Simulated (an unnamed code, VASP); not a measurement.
**ScHO2 in two plane-wave programs**

One calculation is typed for both programs; each brings its own data sets. How far apart do they land? The cell is taken from a series of runs on this material, whose earlier steps may have relaxed, scaled, displaced or heated it; both programs get it as it stands.

Main program and level: unnamed code; plane waves, with VASP 6.6.1 beside it; PBEsol.

### 1. The structure

Symmetry: P6_3/mmc, No. 194, hexagonal system. Conventional cell: a = 3.234 Å, b = 3.234 Å, c = 9.062 Å, α = 90.00°, β = 90.00°, γ = 120.00°. Sc has 6 O at 2.14 Å nearest. H has 2 O at 1.22 Å nearest. Nearest to O lie 1 H at 1.22 Å and 3 Sc at 2.14 Å. Farther neighbours and most contacts between anions are not listed.

### 2. VASP: dielectric response, PBEsol

The response to a field tests empty states and converges slowly with the mesh.

Lines of VASP's logs that name or quote its potential files are left out.

Input file INCAR:

```
SYSTEM = ScHO2
PREC = Accurate
ENCUT = 520
EDIFF = 1E-08
NELM = 120
ISMEAR = 0
SIGMA = 0.01
LREAL = .FALSE.
ALGO = Normal
GGA = PS
NBANDS = 32
LASPH = .TRUE.
LORBIT = 11
LWAVE = .FALSE.
LCHARG = .FALSE.
ISIF = 2
LEPSILON = .TRUE.
GGA_COMPAT = .FALSE.
KPAR = 2
```

Input file POSCAR:

```
ScHO2
1.0
    3.2335320624      0.0000000000      0.0000000000
   -1.6167660312      2.8003209100      0.0000000000
    0.0000000000      0.0000000000      9.0621260000
Sc H O
2 2 4
Direct
    0.0000000000      0.0000000000      0.5000000000
    0.0000000000      0.0000000000      0.0000000000
    0.6666666667      0.3333333333      0.7500000000
    0.3333333333      0.6666666667      0.2500000000
    0.6666666667      0.3333333333      0.6155880000
    0.6666666667      0.3333333333      0.8844120000
    0.3333333333      0.6666666667      0.1155880000
    0.3333333333      0.6666666667      0.3844120000
```

Input file KPOINTS:

```
Automatic mesh
0
Gamma
6 6 4
0 0 0
```

The projector-augmented-wave data sets are Sc_sv, H and O (PBE family, release 64).

Launch:

```sh
$ mpirun -np 2 vasp_std
```

Numbers of over 12 decimals in the logs are rounded to 6 here.

Log:

```text
[banner, memory and clock lines left out]
running    2 mpi-ranks, on    1 nodes
 distrk:  each k-point on    1 cores,    2 groups
 distr:  one band on    1 cores,    1 groups

 POSCAR found type information on POSCAR ScH O
 POSCAR found :  3 types and       8 ions
|                                                                             |
|               ----> ADVICE to this user running VASP <----                  |
|                                                                             |
|     You enforced a specific xc type in the INCAR file but a different       |
|     [... a line on the potential file left out ...]
|     I HOPE YOU KNOW WHAT YOU ARE DOING!                                     |
|                                                                             |

 LDA part: xc-table for (Slater+PW92), standard interpolation
 POSCAR, INCAR and KPOINTS ok, starting setup
 FFT: planning ... GRIDC
 FFT: planning ... GRID_SOFT
 FFT: planning ... GRID
 WAVECAR not read
 entering main loop
       N       E                     dE             d eps       ncg     rms          rms(c)
DAV:   1     0.711226611210E+03    0.71123E+03   -0.22188E+04  1344   0.159E+03
DAV:   2     0.651025326857E+02   -0.64612E+03   -0.62444E+03  1384   0.538E+02
DAV:   3    -0.659487779404E+02   -0.13105E+03   -0.12309E+03  2176   0.210E+02
DAV:   4    -0.727214423682E+02   -0.67727E+01   -0.67412E+01  2176   0.540E+01
DAV:   5    -0.728045525968E+02   -0.83110E-01   -0.83060E-01  2040   0.746E+00    0.224E+01
DAV:   6    -0.619199199177E+02    0.10885E+02   -0.53545E+01  2000   0.605E+01    0.907E+00
DAV:   7    -0.618233072522E+02    0.96613E-01   -0.27474E+00  1992   0.128E+01    0.585E+00
DAV:   8    -0.617348721407E+02    0.88435E-01   -0.87847E-01  1992   0.792E+00    0.204E+00
DAV:   9    -0.617013969904E+02    0.33475E-01   -0.88266E-02  1920   0.209E+00    0.646E-01
DAV:  10    -0.616988504083E+02    0.25466E-02   -0.22479E-02  2032   0.120E+00    0.739E-02
DAV:  11    -0.616992972159E+02   -0.44681E-03   -0.94085E-04  1880   0.242E-01    0.446E-02
DAV:  12    -0.616994592313E+02   -0.16202E-03   -0.23411E-04  1920   0.995E-02    0.162E-02
DAV:  13    -0.616994593427E+02   -0.11136E-06   -0.27388E-05  2056   0.408E-02    0.600E-03
DAV:  14    -0.616994606638E+02   -0.13211E-05   -0.73471E-06  1904   0.226E-02    0.302E-03
DAV:  15    -0.616994605658E+02    0.97997E-07   -0.53282E-07  1992   0.694E-03    0.104E-03
DAV:  16    -0.616994605747E+02   -0.88694E-08   -0.86867E-08  1496   0.178E-03
   1 F= -.61699461E+02 E0= -.61699461E+02  d E =-.142814E-69
 Linear response reoptimize wavefunctions to high precision
DAV:   1    -0.616994605693E+02    0.53678E-08   -0.12954E-08  1560   0.143E-03
DAV:   2    -0.616994605696E+02   -0.22192E-09   -0.16317E-09  1064   0.550E-04
DAV:   3    -0.616994605696E+02   -0.20009E-10   -0.60032E-10  1080   0.281E-04
 Linear response G [H, r] |phi>, progress :
  Direction:   1
       N       E                     dE             d eps       ncg     rms
RMM:   1    -0.213835944935E+03   -0.21384E+03   -0.22140E+04  1714   0.233E+03
RMM:   2    -0.228257220523E+03   -0.14421E+02   -0.17834E+02  2246   0.926E+01
RMM:   3    -0.232079413943E+03   -0.38222E+01   -0.21391E+01  2683   0.227E+01
RMM:   4    -0.232442346917E+03   -0.36293E+00   -0.32033E+00  2945   0.616E+00
RMM:   5    -0.232457626568E+03   -0.15280E-01   -0.36083E-01  2883   0.192E+00
RMM:   6    -0.232461518922E+03   -0.38924E-02   -0.43414E-02  2885   0.587E-01
RMM:   7    -0.232461988880E+03   -0.46996E-03   -0.47577E-03  2910   0.185E-01
RMM:   8    -0.232462039804E+03   -0.50924E-04   -0.62808E-04  2873   0.597E-02
RMM:   9    -0.232462040381E+03   -0.57655E-06   -0.20655E-04  2819   0.248E-02
RMM:  10    -0.232462043377E+03   -0.29962E-05   -0.17608E-04  2730   0.134E-02
RMM:  11    -0.232462045752E+03   -0.23747E-05   -0.19022E-04  2693   0.958E-03
RMM:  12    -0.232462044475E+03    0.12764E-05   -0.17587E-04  2643   0.860E-03
RMM:  13    -0.232462044131E+03    0.34460E-06   -0.17238E-04  2580   0.842E-03
RMM:  14    -0.232462042363E+03    0.17675E-05   -0.15458E-04  2544   0.863E-03
RMM:  15    -0.232462042884E+03   -0.52070E-06   -0.15963E-04  2516   0.885E-03
 Linear response G [H, r] |phi>, progress :
  Direction:   2
       N       E                     dE             d eps       ncg     rms
RMM:   1    -0.214814669156E+03   -0.21481E+03   -0.22098E+04  1699   0.233E+03
RMM:   2    -0.232110603747E+03   -0.17296E+02   -0.18443E+02  2220   0.924E+01
RMM:   3    -0.236244778524E+03   -0.41342E+01   -0.25031E+01  2645   0.244E+01
RMM:   4    -0.236634362434E+03   -0.38958E+00   -0.37074E+00  2905   0.689E+00
RMM:   5    -0.236682239956E+03   -0.47878E-01   -0.41669E-01  2892   0.198E+00
RMM:   6    -0.236685787392E+03   -0.35474E-02   -0.45313E-02  2887   0.628E-01
[...]
RMM:  10    -0.233088574933E+03   -0.80367E-06   -0.12501E-04  2651   0.122E-02
RMM:  11    -0.233088571038E+03    0.38945E-05   -0.77206E-05  2593   0.869E-03
RMM:  12    -0.233088570508E+03    0.53013E-06   -0.70531E-05  2538   0.778E-03
RMM:  13    -0.233088570030E+03    0.47814E-06   -0.65498E-05  2477   0.772E-03
RMM:  14    -0.233088570252E+03   -0.22218E-06   -0.67692E-05  2447   0.770E-03
RMM:  15    -0.233088570215E+03    0.36902E-07   -0.67308E-05  2434   0.785E-03
[...]
RMM:   2    -0.629208194264E+00   -0.31961E+00    0.50242E-01  2052   0.471E+00
RMM:   3    -0.716693500121E+00   -0.87485E-01   -0.14297E-01  2187   0.238E+00
RMM:   4    -0.748535839765E+00   -0.31842E-01   -0.95405E-02  2445   0.936E-01
RMM:   5    -0.752071941918E+00   -0.35361E-02   -0.17255E-02  2545   0.385E-01
RMM:   6    -0.752585768630E+00   -0.51383E-03   -0.23939E-03  2541   0.173E-01
RMM:   7    -0.752694322309E+00   -0.10855E-03   -0.57282E-04  2484   0.699E-02
RMM:   8    -0.752708495196E+00   -0.14173E-04   -0.81188E-05  2342   0.250E-02
RMM:   9    -0.752710686761E+00   -0.21916E-05   -0.12148E-05  2328   0.912E-03
RMM:  10    -0.752710961454E+00   -0.27469E-06   -0.17008E-06  2190   0.326E-03
RMM:  11    -0.752711012742E+00   -0.51288E-07   -0.28233E-07  2079   0.145E-03
RMM:  12    -0.752711021773E+00   -0.90316E-08   -0.80269E-08  1894   0.728E-04
 change of polarisation eV/A/(eV/A) component  3 :    -0.001    -0.011     1.505
 dielectric tensor                  component  3 :    -0.001    -0.025     4.320
 Linear response to external field, progress :
  Direction:   1
       N       E                     dE             d eps       ncg     rms          rms(c)
RMM:   1    -0.326971550209E+00   -0.32697E+00   -0.71518E+00  2603   0.597E+01
RMM:   2    -0.646423368063E+00   -0.31945E+00    0.29359E-01  3624   0.511E+00    0.110E+00
RMM:   3    -0.680702228695E+00   -0.34279E-01   -0.97124E-03  3510   0.353E+00    0.695E-01
RMM:   4    -0.733945535221E+00   -0.53243E-01   -0.84288E-02  3997   0.228E+00    0.203E-01
RMM:   5    -0.741767878768E+00   -0.78223E-02   -0.17620E-02  4636   0.713E-01    0.120E-01
RMM:   6    -0.753618131741E+00   -0.11850E-01   -0.30196E-03  4639   0.350E-01    0.331E-02
RMM:   7    -0.752015553672E+00    0.16026E-02   -0.55035E-04  4614   0.139E-01    0.890E-03
RMM:   8    -0.752103235334E+00   -0.87682E-04   -0.12692E-04  4853   0.591E-02    0.304E-03
RMM:   9    -0.752349655339E+00   -0.24642E-03   -0.22296E-05  4807   0.218E-02    0.153E-03
RMM:  10    -0.752368712835E+00   -0.19057E-04   -0.42909E-06  4737   0.951E-03    0.578E-04
RMM:  11    -0.752395046971E+00   -0.26334E-04   -0.80400E-07  4745   0.392E-03    0.329E-04
RMM:  12    -0.752374586234E+00    0.20461E-04    0.21841E-09  4708   0.182E-03    0.788E-05
RMM:  13    -0.752373990391E+00    0.59584E-06    0.23878E-08  4754   0.910E-04    0.437E-05
RMM:  14    -0.752375598735E+00   -0.16083E-05    0.34466E-08  4326   0.574E-04    0.203E-05
RMM:  15    -0.752375754293E+00   -0.15556E-06   -0.36530E-08  3746   0.432E-04    0.453E-06
 change of polarisation eV/A/(eV/A) component  1 :     1.406    -0.111     0.004
 dielectric tensor                  component  1 :     4.100    -0.244     0.009
 Linear response to external field, progress :
  Direction:   2
       N       E                     dE             d eps       ncg     rms          rms(c)
RMM:   1    -0.326536226464E+00   -0.32654E+00   -0.71475E+00  2587   0.598E+01
RMM:   2    -0.644634263329E+00   -0.31810E+00    0.30381E-01  3660   0.510E+00    0.110E+00
RMM:   3    -0.680560426423E+00   -0.35926E-01   -0.28039E-03  3592   0.352E+00    0.690E-01
RMM:   4    -0.733139271455E+00   -0.52579E-01   -0.90619E-02  4058   0.223E+00    0.201E-01
RMM:   5    -0.741869575972E+00   -0.87303E-02   -0.21715E-02  4660   0.705E-01    0.120E-01
RMM:   6    -0.753335873287E+00   -0.11466E-01   -0.28952E-03  4690   0.334E-01    0.328E-02
RMM:   7    -0.751679799372E+00    0.16561E-02   -0.50366E-04  4641   0.130E-01    0.102E-02
RMM:   8    -0.752174541799E+00   -0.49474E-03   -0.96793E-05  4792   0.530E-02    0.388E-03
RMM:   9    -0.752391093620E+00   -0.21655E-03   -0.22502E-05  4877   0.223E-02    0.294E-03
RMM:  10    -0.752328095164E+00    0.62998E-04   -0.33254E-06  4747   0.955E-03    0.985E-04
RMM:  11    -0.752384730429E+00   -0.56635E-04   -0.96541E-07  4958   0.486E-03    0.656E-04
RMM:  12    -0.752379025414E+00    0.57050E-05   -0.35675E-07  4752   0.192E-03    0.467E-04
RMM:  13    -0.752380106066E+00   -0.10807E-05    0.33554E-08  4767   0.132E-03    0.110E-04
RMM:  14    -0.752375435898E+00    0.46702E-05    0.21013E-08  4710   0.677E-04    0.799E-05
RMM:  15    -0.752375431602E+00    0.42969E-08    0.26461E-08  4497   0.497E-04    0.219E-05
 change of polarisation eV/A/(eV/A) component  2 :    -0.111     1.406    -0.004
 dielectric tensor                  component  2 :    -0.244     4.100    -0.009
 Linear response to external field, progress :
  Direction:   3
       N       E                     dE             d eps       ncg     rms          rms(c)
RMM:   1    -0.309593194269E+00   -0.30959E+00   -0.61006E+00  1453   0.553E+01
RMM:   2    -0.629205247161E+00   -0.31961E+00    0.50245E-01  2052   0.471E+00    0.145E+00
RMM:   3    -0.677777639253E+00   -0.48572E-01   -0.63050E-01  2100   0.463E+00    0.837E-01
RMM:   4    -0.696835498781E+00   -0.19058E-01   -0.72123E-02  2365   0.171E+00    0.586E-01
RMM:   5    -0.718722118427E+00   -0.21887E-01   -0.39825E-02  2466   0.122E+00    0.275E-01
RMM:   6    -0.722413889161E+00   -0.36918E-02   -0.65254E-03  2517   0.464E-01    0.988E-02
RMM:   7    -0.724202706967E+00   -0.17888E-02   -0.57329E-03  2497   0.383E-01    0.104E-01
RMM:   8    -0.725056213054E+00   -0.85351E-03   -0.21034E-03  2576   0.238E-01    0.385E-02
RMM:   9    -0.725435870606E+00   -0.37966E-03   -0.11617E-04  2425   0.716E-02    0.202E-02
RMM:  10    -0.725399543823E+00    0.36327E-04   -0.49656E-05  2533   0.348E-02    0.220E-03
RMM:  11    -0.725462164720E+00   -0.62621E-04    0.11888E-06  2579   0.154E-02    0.398E-03
RMM:  12    -0.725486690396E+00   -0.24526E-04   -0.31595E-06  2506   0.507E-03    0.312E-03
RMM:  13    -0.725506295382E+00   -0.19605E-04   -0.65974E-07  2606   0.569E-03    0.310E-04
RMM:  14    -0.725515251392E+00   -0.89560E-05   -0.57009E-06  2483   0.180E-03    0.338E-04
RMM:  15    -0.725516172143E+00   -0.92075E-06   -0.44448E-07  2489   0.767E-04    0.459E-04
RMM:  16    -0.725514848650E+00    0.13235E-05   -0.12485E-06  2503   0.927E-04    0.462E-05
RMM:  17    -0.725514367187E+00    0.48146E-06   -0.12974E-06  2392   0.592E-04    0.799E-05
RMM:  18    -0.725514309878E+00    0.57309E-07   -0.18226E-06  2175   0.439E-04    0.204E-05
RMM:  19    -0.725514375080E+00   -0.65202E-07   -0.10908E-06  1831   0.395E-04    0.335E-06
 change of polarisation eV/A/(eV/A) component  3 :    -0.001    -0.011     1.363
 dielectric tensor                  component  3 :    -0.002    -0.025     4.006
 Born effective charges drift removed
```

Parts of OUTCAR (step 2):

```text
ion  position               nearest neighbor table
   1  0.000  0.000  0.500-   5 2.14   8 2.14   5 2.14   8 2.14   5 2.14   8 2.14
   2  0.000  0.000  0.000-   6 2.14   7 2.14   6 2.14   7 2.14   6 2.14   7 2.14
   3  0.667  0.333  0.750-   5 1.22   6 1.22
   4  0.333  0.667  0.250-   7 1.22   8 1.22
   5  0.667  0.333  0.616-   3 1.22   1 2.14   1 2.14   1 2.14
   6  0.667  0.333  0.884-   3 1.22   2 2.14   2 2.14   2 2.14
   7  0.333  0.667  0.116-   4 1.22   2 2.14   2 2.14   2 2.14
   8  0.333  0.667  0.384-   4 1.22   1 2.14   1 2.14   1 2.14

  LATTYP: Found a hexagonal cell.
 ALAT       =     3.2335320624
 C/A-ratio  =     2.8025471296

 Subroutine GETGRP returns: Found 24 space group operations
 (whereof 12 operations were pure point group operations)

The static configuration has the point symmetry D_3d.
 The point group associated with its full space group is D_6h.

 Found     21 irreducible k-points:

   k-points           NKPTS =     21   k-points in BZ     NKDIM =     21   number of bands    NBANDS=     32

   dimension x,y,z NGX =    24 NGY =   24 NGZ =   70
   dimension x,y,z NGXF=    48 NGYF=   48 NGZF=  140

   ENCUT  =  520.0 eV  38.22 Ry    6.18 a.u.   6.01  6.01 16.85*2*pi/ulx,y,z

   NELECT =      48.0000    total number of electrons

 k-points in reciprocal lattice and weights: Automatic mesh
   0.00000000  0.00000000  0.00000000       0.007
   0.16666667 -0.00000000  0.00000000       0.042
   0.33333333 -0.00000000  0.00000000       0.042
   0.50000000  0.00000000  0.00000000       0.021
   0.16666667  0.16666667  0.00000000       0.042
   0.33333333  0.16666667  0.00000000       0.083
   0.33333333  0.33333333  0.00000000       0.014
   0.00000000  0.00000000  0.25000000       0.014
   0.16666667 -0.00000000  0.25000000       0.083
[...]
0.33333333  0.16666667  0.50000000       0.083
   0.33333333  0.33333333  0.50000000       0.014

 average (electrostatic) potential at core
       1 -47.4169       2 -47.4169       3 -33.8775       4 -33.8775       5 -71.8760
       6 -71.8760       7 -71.8760       8 -71.8760

  Total       -2.5035837     -2.5035837     -2.2085003      0.0000000      0.0000000     -0.0000000
  in kB      -48.8829747    -48.8829747    -43.1214118      0.0000000      0.0000000     -0.0000000
  external PRESSURE =     -46.9624537 kB  Pullay stress =       0.0000000 kB

  energy-cutoff  :      520.00
  volume of cell :       82.06
      direct lattice vectors                 reciprocal lattice vectors
     3.233532062  0.000000000  0.000000000     0.309259343  0.178550965  0.000000000
    -1.616766031  2.800320910  0.000000000     0.000000000  0.357101929  0.000000000
     0.000000000  0.000000000  9.062126000     0.000000000  0.000000000  0.110349382

 POSITION                                       TOTAL-FORCE (eV/Angst)
 -----------------------------------------------------------------------------------
      0.00000      0.00000      4.53106        -0.000000      0.000000      0.000000
      0.00000      0.00000      0.00000        -0.000000      0.000000      0.000000
      1.61677      0.93344      6.79659        -0.000000      0.000000      0.000000
     -0.00000      1.86688      2.26553         0.000000     -0.000000      0.000000
      1.61677      0.93344      5.57854        -0.000000     -0.000000     -0.230892
      1.61677      0.93344      8.01465        -0.000000      0.000000      0.230892
     -0.00000      1.86688      1.04747         0.000000     -0.000000     -0.230892
     -0.00000      1.86688      3.48359         0.000000      0.000000      0.230892
 -----------------------------------------------------------------------------------
    total drift:                                0.000000      0.000000      0.000000

 MACROSCOPIC STATIC DIELECTRIC TENSOR (including local field effects in DFT)
 ------------------------------------------------------
           4.100410     0.000000     0.000000
           0.000000     4.100410     0.000000
           0.000000     0.000000     4.006118
 ------------------------------------------------------

 PIEZOELECTRIC TENSOR (including local field effects)  for field in x, y, z        (C/m^2)
          XX          YY          ZZ          XY          YZ          ZX
  --------------------------------------------------------------------------------
  x     0.00000     0.00000     0.00000     0.00000     0.00000     0.00000
  y     0.00000     0.00000     0.00000     0.00000     0.00000     0.00000
  z     0.00000     0.00000     0.00000     0.00000     0.00000     0.00000

 BORN EFFECTIVE CHARGES (including local field effects) (in |e|, cummulative output)
 ---------------------------------------------------------------------------------
 ion    1
    1     4.22393     0.00000     0.00000
    2     0.00000     4.22393     0.00000
    3     0.00000    -0.00000     2.59330
 ion    2
    1     4.22393     0.00000     0.00000
    2     0.00000     4.22393    -0.00000
    3     0.00000     0.00000     2.59330
 ion    3
    1     0.21345     0.00000     0.00000
    2     0.00000     0.21345     0.00000
    3    -0.00000    -0.00000     3.26515
 ion    4
    1     0.21345     0.00000     0.00000
    2     0.00000     0.21345     0.00000
    3     0.00000    -0.00000     3.26515
 ion    5
    1    -2.21869     0.00000     0.00000
    2     0.00000    -2.21869     0.00000
    3    -0.00000     0.00000    -2.92923
 ion    6
    1    -2.21869     0.00000     0.00000
    2     0.00000    -2.21869     0.00000
    3     0.00000     0.00000    -2.92923
 ion    7
    1    -2.21869     0.00000     0.00000
    2     0.00000    -2.21869     0.00000
    3     0.00000    -0.00000    -2.92923
 ion    8
    1    -2.21869     0.00000     0.00000
    2     0.00000    -2.21869     0.00000
    3    -0.00000     0.00000    -2.92923
```

[end of part 1 of 2]

[Lines on the potential files, build, host, timing and source positions are cut from VASP's logs without a mark.]

[Logs are printed without paths, hosts, clocks, repeated set-up lines and the standing remarks that a program may print on its own settings, such as how far it seeks lower states.]

[Hosts, paths, dates, database ids (printed as entryN), source tags and the programs' standing remarks are cut or masked in the printed files.]

[VASP runs that did not converge can be left out without a line of their own.]
